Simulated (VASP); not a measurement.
# TiGa3 (I4/mmm) in VASP: single point with r2SCAN

Aim: the single point of TiGa3 with r2SCAN.

All numbers are computed with VASP 6.6.1; they aren't measurements. Logs are shortened: lines on timing, memory, paths and dates and some standing lists are left out, and cuts for length are marked.

### Step 1. The cell of the first run

It takes space group I4/mmm (No. 139, tetragonal). Conventional cell: a = 3.795 Å, b = 3.795 Å, c = 8.748 Å, α = 90.00°, β = 90.00°, γ = 90.00°. Within 3.5 Å of Ti (site symmetry 4/mmm) lie 12 Ga at 2.68 to 2.90 Å. Ga (site symmetry 4/mmm) has 4 Ti at 2.68 Å and 8 Ga at 2.90 Å within 3.5 Å. Within 3.5 Å of Ga (site symmetry -4m2) lie 8 Ga at 2.68 to 2.90 Å and 4 Ti at 2.90 Å.

### Step 2. Single point, r2SCAN

POSCAR

```
TiGa3
1.0
   -1.8975000000      1.8975000000      4.3740000000
    1.8975000000     -1.8975000000      4.3740000000
    1.8975000000      1.8975000000     -4.3740000000
Ti Ga
1 3
Direct
    0.0000000000      0.0000000000      0.0000000000
    0.5000000000      0.5000000000      0.0000000000
    0.7500000000      0.2500000000      0.5000000000
    0.2500000000      0.7500000000      0.5000000000
```

INCAR.step1

```
SYSTEM = TiGa3
PREC = Accurate ; ENCUT = 520
ISMEAR = 0 ; SIGMA = 0.1
LREAL = .FALSE. ; LASPH = .TRUE.
NELM = 60 ; NBANDS = 34
GGA = PE ; ALGO = Normal
EDIFF = 1E-4 ; LWAVE = .TRUE.
LCHARG = .FALSE.
```

INCAR.step2

```
SYSTEM = TiGa3
PREC = Accurate ; ENCUT = 520
EDIFF = 1E-6 ; ISMEAR = 0
SIGMA = 0.1 ; LREAL = .FALSE.
LASPH = .TRUE. ; NELM = 60
ALGO = Normal ; ISIF = 2
LWAVE = .FALSE. ; LCHARG = .TRUE.
METAGGA = R2SCAN ; LMIXTAU = .TRUE.
LELF = .TRUE. ; LVHAR = .TRUE.
NBANDS = 34 ; ISTART = 1
```

KPOINTS

```
Automatic mesh
0
G
  6 6 6
  0 0 0
```

Potentials or basis: VASP PAW PBE potentials, release 64 (Ti_sv, Ga_d).

The run is started by

```sh
$ cat potpaw_PBE.64/Ti_sv/POTCAR potpaw_PBE.64/Ga_d/POTCAR > POTCAR
$ cp INCAR.step1 INCAR
$ mpirun -np 1 vasp_std > vasp.out
$ cp INCAR.step2 INCAR
$ mpirun -np 1 vasp_std > vasp.out
```

OUTCAR:

```text
SYSTEM = TiGa3
   PREC = Accurate
   ENCUT = 520
   EDIFF = 1E-6
   ISMEAR = 0
   LREAL = .FALSE.
   LASPH = .TRUE.
   NELM = 60
   ISIF = 2
   METAGGA = R2SCAN
   ISTART = 1

 ion  position               nearest neighbor table
   1  0.000  0.000  0.000-   2 2.68   2 2.68   2 2.68   2 2.68   4 2.90   3 2.90   4 2.90   4 2.90
                             3 2.90   3 2.90   4 2.90   3 2.90
   2  0.500  0.500  0.000-   1 2.68   1 2.68   1 2.68   1 2.68   4 2.90   3 2.90   4 2.90   3 2.90
                             4 2.90   4 2.90   3 2.90   3 2.90
   3  0.750  0.250  0.500-   4 2.68   4 2.68   4 2.68   4 2.68   2 2.90   1 2.90   2 2.90   1 2.90
                             2 2.90   2 2.90   1 2.90   1 2.90
   4  0.250  0.750  0.500-   3 2.68   3 2.68   3 2.68   3 2.68   2 2.90   1 2.90   2 2.90   2 2.90
                             1 2.90   1 2.90   2 2.90   1 2.90

  LATTYP: Found a body centered tetragonal cell.
 ALAT       =     3.7950000000
 C/A-ratio  =     2.3051383399

  Lattice vectors:

 A1 = (  -1.8975000000,   1.8975000000,   4.3740000000)
 A2 = (   1.8975000000,  -1.8975000000,   4.3740000000)
 A3 = (   1.8975000000,   1.8975000000,  -4.3740000000)

Analysis of symmetry for initial positions (statically):
=====================================================================
 Subroutine PRICEL returns:
 Original cell was already a primitive cell.

 Routine SETGRP: Setting up the symmetry group for a
 body centered tetragonal supercell.

 Subroutine GETGRP returns: Found 16 space group operations
 (whereof 16 operations were pure point group operations)
 out of a pool of 16 trial point group operations.

The static configuration has the point symmetry D_4h.

Analysis of symmetry for dynamics (positions and initial velocities):
=====================================================================
 Subroutine PRICEL returns:
 Original cell was already a primitive cell.

 Routine SETGRP: Setting up the symmetry group for a
 body centered tetragonal supercell.

 Subroutine GETGRP returns: Found 16 space group operations
 (whereof 16 operations were pure point group operations)
 out of a pool of 16 trial point group operations.

The dynamic configuration has the point symmetry D_4h.
[... 92 lines left out ...]
   NGXF,Y,Z  is equivalent  to a cutoff of  25.92, 25.92, 25.92 a.u.
 SYSTEM =  TiGa3
   PREC   = accura    normal or accurate (medium, high low for compatibility)
   ISTART =      1    job   : 0-new  1-cont  2-samecut
   ICHARG =      0    charge: 1-file 2-atom 10-const
   ISPIN  =      1    spin polarized calculation?
   LNONCOLLINEAR =      F non collinear calculations
   LSORBIT =      F    spin-orbit coupling
   LASPH  =      T    aspherical Exc in radial PAW
   ENCUT  =  520.0 eV  38.22 Ry    6.18 a.u.   9.54  9.54  9.54*2*pi/ulx,y,z
   NELM   =     60;   NELMIN=  2; NELMDL=  0     # of ELM steps
   EDIFF  = 0.1E-05   stopping-criterion for ELM
   LREAL  =      F    real-space projection
   EDIFFG = 0.1E-04   stopping-criterion for IOM
   NSW    =      0    number of steps for IOM
   IBRION =     -1    ionic relax: 0-MD 1-quasi-New 2-CG
   NFREE  =      0    steps in history (QN), initial steepest desc. (CG)
   ISIF   =      2    stress and relaxation
   ISYM   =      2    0-nonsym 1-usesym 2-fastsym
   POTIM  = 0.5000    time-step for ionic-motion
   TEBEG  =    0.0;   TEEND  =   0.0 temperature during run
   PSTRESS=    0.0 pullay stress
   NELECT =      51.0000    total number of electrons
   NUPDOWN=      -1.0000    fix difference up-down
   EMIN   =  10.00;   EMAX   =-10.00  energy-range for DOS
   EFERMI =   0.00;   METHOD = LEGACY
   ISMEAR =     0;   SIGMA  =   0.10  broadening in eV -4-tet -1-fermi 0-gaus
   EFERMI_NEDOS =   21; number of points for ismear=-14 and -15
   IALGO  =     38    algorithm
   IMIX   =      4    mixing-type and parameters
     AMIX     =   0.40;   BMIX     =  1.00
     AMIX_MAG =   1.60;   BMIX_MAG =  1.00
  volume/ion in A,a.u.               =      15.75       106.28
  Fermi-wavevector in a.u.,A,eV,Ry     =   1.525799  2.883343 31.675232  2.328064
  Thomas-Fermi vector in A             =   2.633920
   LORBIT       =      0    0 simple, 1 ext, 2 COOP (PROOUT), +10 PAW based schemes
   METAGGA = R2SCAN    functional components
   LHFCALC =     F    Hartree Fock is set to
   AEXX    =    0.0000 exact exchange contribution
   IVDW    =     0    specifies the selected vdW correction
   LEPSILON=     F    determine dielectric tensor
   LRPA    =     F    only Hartree local field effects (RPA)
 non-spin polarized calculation
 Gauss-broadening in eV      SIGMA  =   0.10
  energy-cutoff  :      520.00
  volume of cell :       62.99
 maximum number of plane-waves:      1716
 NGX is ok and might be reduce to    40
   NGX = 19   NGY = 19   NGZ = 19

 number of electron      50.9999982 magnetization

 Free energy of the ion-electron system (eV)
  ---------------------------------------------------
  ext. energy  EPLUGINS =         0.00000000
  ---------------------------------------------------
  free energy    TOTEN  =       -48.88541885 eV

  energy without entropy =      -48.88049465  energy(sigma->0) =      -48.88295675

 E-fermi :   7.5786     XC(G=0): -13.1868

 val. band max:        7.4883152265   @ k =   0.5000   0.5000   0.5000
 cond. band min:       7.5786803958   @ k =  -0.3333  -0.3333   0.1667
 fundamental gap:      0.0903651693
 Fermi energy:         7.5785943921

 k-point     1 :       0.0000    0.0000    0.0000
  band No.  band energies     occupation
      1     -51.6389      2.00000
      2     -26.9083      2.00000
      3     -26.9083      2.00000
      4     -26.8122      2.00000
      5      -7.9898      2.00000
      6      -7.8567      2.00000
[... 877 lines left out ...]
     33      13.2233      0.00000
     34      14.6540      0.00000

 [... further k-points ...]
[... 5 lines left out ...]
  --------------------------------------------------------------------------------------
  -------------------------------------------------------------------------------------
  Total       -0.9236659     -0.9236659     -0.5305772      0.0000000     -0.0000000      0.0000000
  in kB      -23.4921707    -23.4921707    -13.4945013      0.0000000     -0.0000000      0.0000000
  external PRESSURE =     -20.1596143 kB  Pullay stress =       0.0000000 kB

 VOLUME and BASIS-vectors are now :
 -----------------------------------------------------------------------------
  energy-cutoff  :      520.00
  volume of cell :       62.99
      direct lattice vectors                 reciprocal lattice vectors
    -1.897500000  1.897500000  4.374000000     0.000000000  0.263504611  0.114311843
     1.897500000 -1.897500000  4.374000000     0.263504611  0.000000000  0.114311843
     1.897500000  1.897500000 -4.374000000     0.263504611  0.263504611  0.000000000

 POSITION                                       TOTAL-FORCE (eV/Angst)
 -----------------------------------------------------------------------------------
      0.00000      0.00000      0.00000         0.000000      0.000000     -0.000000
      0.00000      0.00000      4.37400         0.000000      0.000000     -0.000000
      0.00000      1.89750      2.18700        -0.000000     -0.000000      0.000000
      1.89750      0.00000      2.18700         0.000000     -0.000000     -0.000000
 -----------------------------------------------------------------------------------
    total drift:                               -0.000000     -0.000000      0.000000

  FREE ENERGIE OF THE ION-ELECTRON SYSTEM (eV)
  ---------------------------------------------------
  free  energy   TOTEN  =       -48.8854188505 eV

  energy  without entropy=      -48.8804946521  energy(sigma->0) =      -48.88295675
```

OUTCAR.step1:

```text
SYSTEM = TiGa3
   PREC = Accurate
   ENCUT = 520
   ISMEAR = 0
   LREAL = .FALSE.
   LASPH = .TRUE.
[... 1122 lines left out ...]
      0.00000      0.00000      4.37400         0.000000      0.000000      0.000000
      0.00000      1.89750      2.18700        -0.000000      0.000000      0.000000
      1.89750      0.00000      2.18700         0.000000     -0.000000     -0.000000
 -----------------------------------------------------------------------------------
    total drift:                               -0.000000     -0.000000      0.000000

  FREE ENERGIE OF THE ION-ELECTRON SYSTEM (eV)
  ---------------------------------------------------
  free  energy   TOTEN  =       -18.0350846510 eV

  energy  without entropy=      -18.0299940601  energy(sigma->0) =      -18.03253936
```

Run time: 4.8 min. Hardware: 1 thread of Intel Xeon Platinum 8559C (Emerald Rapids), shared host; peak memory 0.29 GiB.

What came out:

```yaml
Free_energy: -48.8854 eV
Pressure: -2.0 GPa
```

Caveat: the k points lie up to 0.39 Å⁻¹ apart; the PAW data sets were made with another functional, which shifts forces and pressure a little.
